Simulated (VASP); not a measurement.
## BiP: electronic free energy of the static lattice less the lowest against volume, fitted and tested on a withheld row

System: BiP, 1 Bi and 1 P in the cell, space group F-43m. It takes the structure of COD entry 9008831, AlP (space group 216 there), with some of its atoms replaced by other elements, volume scaled by an estimate. From the study “BiP with PBE + D3(BJ): from relaxation to properties”.

Method: PBE with D3(BJ); plane waves and PAW (Bi_d, P); invented cell (VASP 6.6.1). Settings shared by all rows: PAW datasets (Bi_d, P), PAW release PBE 64, 6×6×6 k-mesh, ENCUT 400 eV, ISMEAR -1, SIGMA 0.05 eV. The other levels ran on the cell relaxed with PBE + D3(BJ), and without spin-orbit coupling unless named. Spin-orbit coupling is left out, and with elements this heavy it would split and shift bands near the Fermi level. The k-sampling is coarse for a metal, so the Fermi level, pressures and the shape of the cell carry errors. All values are for a static lattice at zero temperature.

Each row is one run; the cell is scaled evenly and the fractional positions agree within 0.0002.

Computed values, one withheld:

```tsv
volume (Å³/atom)	electronic free energy of the static lattice less the lowest (meV/atom)
31.184	20.39
31.848	9.03
32.511	2.32
33.175	0.00
33.838	1.55
34.502	6.70
35.165	?
```

Q: What electronic free energy of the static lattice less the lowest should the row at volume = 35.165 Å³/atom hold? Fit a suitable law to the other rows.

**Law.** Energy against volume follows the Birch–Murnaghan form, which is a polynomial in the Eulerian strain: third order, a cubic in t = (V/33.175)^(−2/3) − 1. In symbols, E = c0 + c1 t + c2 t² + c3 t³, with electronic free energy of the static lattice less the lowest in meV/atom.

**Fit.** Least squares on 6 rows gives c0 = -0.014357, c1 = 25.3435, c2 = 11003 and c3 = -2432.01.

```tsv
volume (Å³/atom)	t	computed	fit	computed − fit
31.184	0.042124	20.39	20.396	-0.006
31.848	0.027588	9.03	9.008	0.022
32.511	0.01357	2.32	2.350	-0.030
33.175	0	0.00	-0.014	0.014
33.838	-0.013105	1.55	1.549	0.001
34.502	-0.025808	6.70	6.702	-0.002
```

The slope vanishes at t = -0.001151, so the minimum lies at V = 33.175 × (1 + t)^(−3/2) = 33.23 Å³/atom. There B = V d²E/dV² = (4/9)(1 + t)² (d²E/dt²) / V = 47.1 GPa.

**Prediction.** At volume = 35.165 Å³/atom, t = -0.038092, so the law predicts 15.120 meV/atom. The computed value is 15.01 meV/atom, 0.110 below the prediction. The row lies beyond the fitted rows, so this is an extrapolation. The miss is 6.8 times the rms residual of the fit, 0.016.

Measured cost of this study's runs, whether or not they are used above (VASP, SCF, PBE+D3(BJ), BiP, 2 atoms, k-mesh 6×6×6, cutoff 400 eV): 7 runs, 17 to 24 s each, on 1 MPI rank of AMD EPYC 7R43 (Zen 3), shared host.

[Lines on the potential files, build, host, timing and source positions are cut from VASP's logs without a mark.]

[Logs are printed without paths, hosts, clocks, repeated set-up lines and the standing remarks that a program may print on its own settings, such as how far it seeks lower states.]

[Hosts, paths, dates, database ids (printed as entryN), source tags and the programs' standing remarks are cut or masked in the printed files.]

[A measured line is paired with the nearest computed mode of its activity, which favours agreement.]

[In band tables of VASP the shares of atoms and orbitals are scaled to a sum of 1 inside the atoms' spheres.]
